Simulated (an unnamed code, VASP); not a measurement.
# Cross-check of As2S3 between VASP and the unnamed code, part 2 of 2

Aim: how closely do two programs agree when they are given the same cell, functional and k mesh? Of the first pair: The structure shown is the start of the unnamed-code relaxation below; VASP solves that cell, so the two are compared at the walk's first step.

VASP 6.6.1 and the unnamed code.

So far: Set-up; the unnamed code: relaxation, PBE with D3(BJ); VASP: single point, PBE with D3(BJ), start cell, pair 1.

### Step 4. Side by side

Known differences besides the potentials themselves: the unnamed code cuts the interaction across the vacuum, VASP repeats the sheet with a dipole correction (LDIPOL); the data sets hold 96 valence electrons in the unnamed code (on its PAW soft_1 files) and 56 in VASP; the cutoff is 420 eV in the unnamed code and 400 eV in VASP. Total energies have different zeros and are not compared.

Forces (eV/Å; atoms numbered as in POSCAR):

| atom | unnamed code x, y, z | VASP x, y, z |
| --- | --- | --- |
| S1 | -0.071, 0.081, -0.124 | -0.074, 0.088, -0.137 |
| S2 | 0.026, -0.058, -0.440 | 0.026, -0.052, -0.456 |
| S3 | -0.068, 0.163, -0.117 | -0.069, 0.176, -0.129 |
| S4 | -0.068, 0.163, 0.117 | -0.069, 0.176, 0.129 |
| S5 | 0.026, -0.058, 0.440 | 0.026, -0.052, 0.456 |
| S6 | -0.071, 0.081, 0.124 | -0.074, 0.088, 0.137 |
| As7 | 0.034, -0.060, -0.250 | 0.052, -0.072, -0.269 |
| As8 | 0.079, -0.126, -0.052 | 0.065, -0.139, -0.068 |
| As9 | 0.079, -0.126, 0.052 | 0.065, -0.139, 0.068 |
| As10 | 0.034, -0.060, 0.250 | 0.052, -0.072, 0.269 |

The forces differ by 12 meV/Å r.m.s., which is 7.5 % of the r.m.s. force of 0.164 eV/Å (both taken over all components). Where the cell holds vacuum, a pressure given here is an average over it and none of the material.

### Step 5. The unnamed code: relaxation, PBE with D3(BJ)

This run makes the geometry at which the two programs are then compared.

The structure compared here is the end of the unnamed-code relaxation.

This is the run of step 2 again, met here at its other cell.

### Step 6. VASP: single point, PBE with D3(BJ), relaxed cell, pair 2

The same cell, functional, mesh and smearing now go to VASP, with its own data sets.

INCAR reads:

```
SYSTEM = As2S3
PREC = Accurate
ENCUT = 400
EDIFF = 1E-06
NELM = 120
ISMEAR = -1
SIGMA = 0.02
LREAL = .FALSE.
ALGO = Normal
GGA = PE
IVDW = 12
NBANDS = 38
LORBIT = 11
LWAVE = .FALSE.
LCHARG = .FALSE.
ISIF = 2
LDIPOL = .TRUE.
IDIPOL = 3
DIPOL = 0.5 0.5 0.5
LVHAR = .TRUE.
LASPH = .TRUE.
GGA_COMPAT = .FALSE.
EFERMI = MIDGAP
NELMDL = -8
KPAR = 2
```

POSCAR reads:

```
As2S3
1.0
   11.3996505346     -0.0691303522      0.0000000000
    0.0245401948      4.2379591715      0.0000000000
    0.0000000000      0.0000000000     32.8000000000
S As
6 4
Direct
    0.8411080545      0.4887021383      0.4593566980
    0.4079922733      0.4887692130      0.4593129495
    0.6245581150      0.9506034577      0.4905304289
    0.1245581150      0.4506034577      0.5094695711
    0.9079922733      0.9887692130      0.5406870505
    0.3411080545      0.9887021383      0.5406433020
    0.9832958564      0.1356161344      0.4794493893
    0.2657357009      0.1356790566      0.4794189327
    0.7657357009      0.6356790566      0.5205810673
    0.4832958564      0.6356161344      0.5205506107
```

KPOINTS reads:

```
Automatic mesh
0
Gamma
2 6 1
0 0 0
```

PAW data sets: S and As (PBE family, release 64).

The run is started by

```console
> mpirun -np 2 vasp_std
```

Numbers of over 12 decimals in the logs are rounded to 6 here.

What it wrote:

```text
[... set-up lines as in an earlier step ...]
 entering main loop
       N       E                     dE             d eps       ncg     rms          rms(c)
DAV:   1     0.417075791339E+03    0.41708E+03   -0.13686E+04   688   0.777E+02
DAV:   2     0.512177785649E+02   -0.36586E+03   -0.35049E+03   946   0.158E+02
DAV:   3    -0.413475582266E+02   -0.92565E+02   -0.91994E+02   760   0.866E+01
DAV:   4    -0.458746646173E+02   -0.45271E+01   -0.44488E+01   770   0.242E+01
[...]
DAV:  26    -0.446401991714E+02   -0.14878E-05   -0.22560E-08   486   0.508E-04    0.171E-04
DAV:  27    -0.446402019311E+02   -0.27597E-05   -0.73301E-08   570   0.630E-04    0.164E-04
DAV:  28    -0.446402024501E+02   -0.51896E-06   -0.56551E-09   446   0.297E-04
   1 F= -.46549867E+02 E0= -.46549867E+02  d E =0.000000E+00
```

From OUTCAR (step 6):

```text
 Edisp (eV)   -1.90966

  Total       0.00748     0.06925     0.05967     0.01293     0.00000     0.00000
  in kB       0.00757     0.07002     0.06032     0.01307     0.00000     0.00000
  external pressure =        0.05 kB  Pullay stress =        0.00 kB

 POSITION                                       TOTAL-FORCE (eV/Angst)
 -----------------------------------------------------------------------------------
      9.60033      2.01295     15.06690        -0.004325      0.006193     -0.012115
      4.66296      2.04318     15.06546         0.002103      0.005151     -0.011546
      7.14307      3.98544     16.08940         0.001622      0.010260     -0.009517
      1.43098      1.90103     16.71060         0.001622      0.010260      0.009517
     10.37506      4.12759     17.73454         0.002103      0.005151      0.011546
      3.91278      4.16650     17.73310        -0.004325      0.006193      0.012115
     11.21256      0.50676     15.72594         0.016004     -0.010491     -0.015032
      3.03262      0.55663     15.72494        -0.015404     -0.011113     -0.014827
      8.74472      2.64105     17.07506        -0.015404     -0.011113      0.014827
      5.52500      2.66030     17.07406         0.016004     -0.010491      0.015032
 -----------------------------------------------------------------------------------
    total drift:                                0.000044     -0.001421     -0.000002

  FREE ENERGIE OF THE ION-ELECTRON SYSTEM (eV)
  ---------------------------------------------------
  free  energy   TOTEN  =       -46.5498667104 eV

  energy  without entropy=      -46.5498667104  energy(sigma->0) =      -46.54986671

[... 1 part as in an earlier step ...]

[... 2 further parts left out ...]
[key lines of the parts left out:]
E-fermi :  -3.5412
```

### Step 7. Comparison

What differs besides the data sets and the points named for the pairs above, as far as they apply: the data sets hold 96 valence electrons in the unnamed code (on its PAW soft_1 files) and 56 in VASP. Total energies have different zeros and are not compared.

Both answers:

```csv
quantity,unnamed code,VASP,difference
gap on the k mesh (eV),2.092,2.102,-0.010
```

The largest component of a force difference here is 16 meV/Å. A gap on the mesh is an upper bound, since the band edges may lie between its points. Where the cell holds vacuum, a pressure given here is an average over it and none of the material.

### Step 8. Outcome

* r.m.s. force difference (single point, PBE with D3(BJ), start cell, pair 1): 12 meV/Å
* difference in gap on the k mesh (single point, PBE with D3(BJ), relaxed cell, pair 2): -0.010 eV
* r.m.s. force difference (single point, PBE with D3(BJ), relaxed cell, pair 2): 11 meV/Å

The r.m.s. force difference is 12 meV/Å (single point, PBE with D3(BJ), start cell, pair 1), at about the 12 meV/Å picked in this series as the mark of a large difference. The data sets hold unlike numbers of valence electrons (96 in the unnamed code and 56 in VASP), so part of the differences may come from the potentials. What causes the difference of the single point, PBE with D3(BJ), start cell, pair 1 pair stays open here. Such differences can come from data sets, numerical settings and the points named under the comparisons, not from the functional's error against experiment.

[Lines on the potential files, build, host, timing and source positions are cut from VASP's logs without a mark.]

[Logs are printed without paths, hosts, clocks, repeated set-up lines and the standing remarks that a program may print on its own settings, such as how far it seeks lower states.]

[Hosts, paths, dates, database ids (printed as entryN), source tags and the programs' standing remarks are cut or masked in the printed files.]

[VASP runs that did not converge can be left out without a line of their own.]
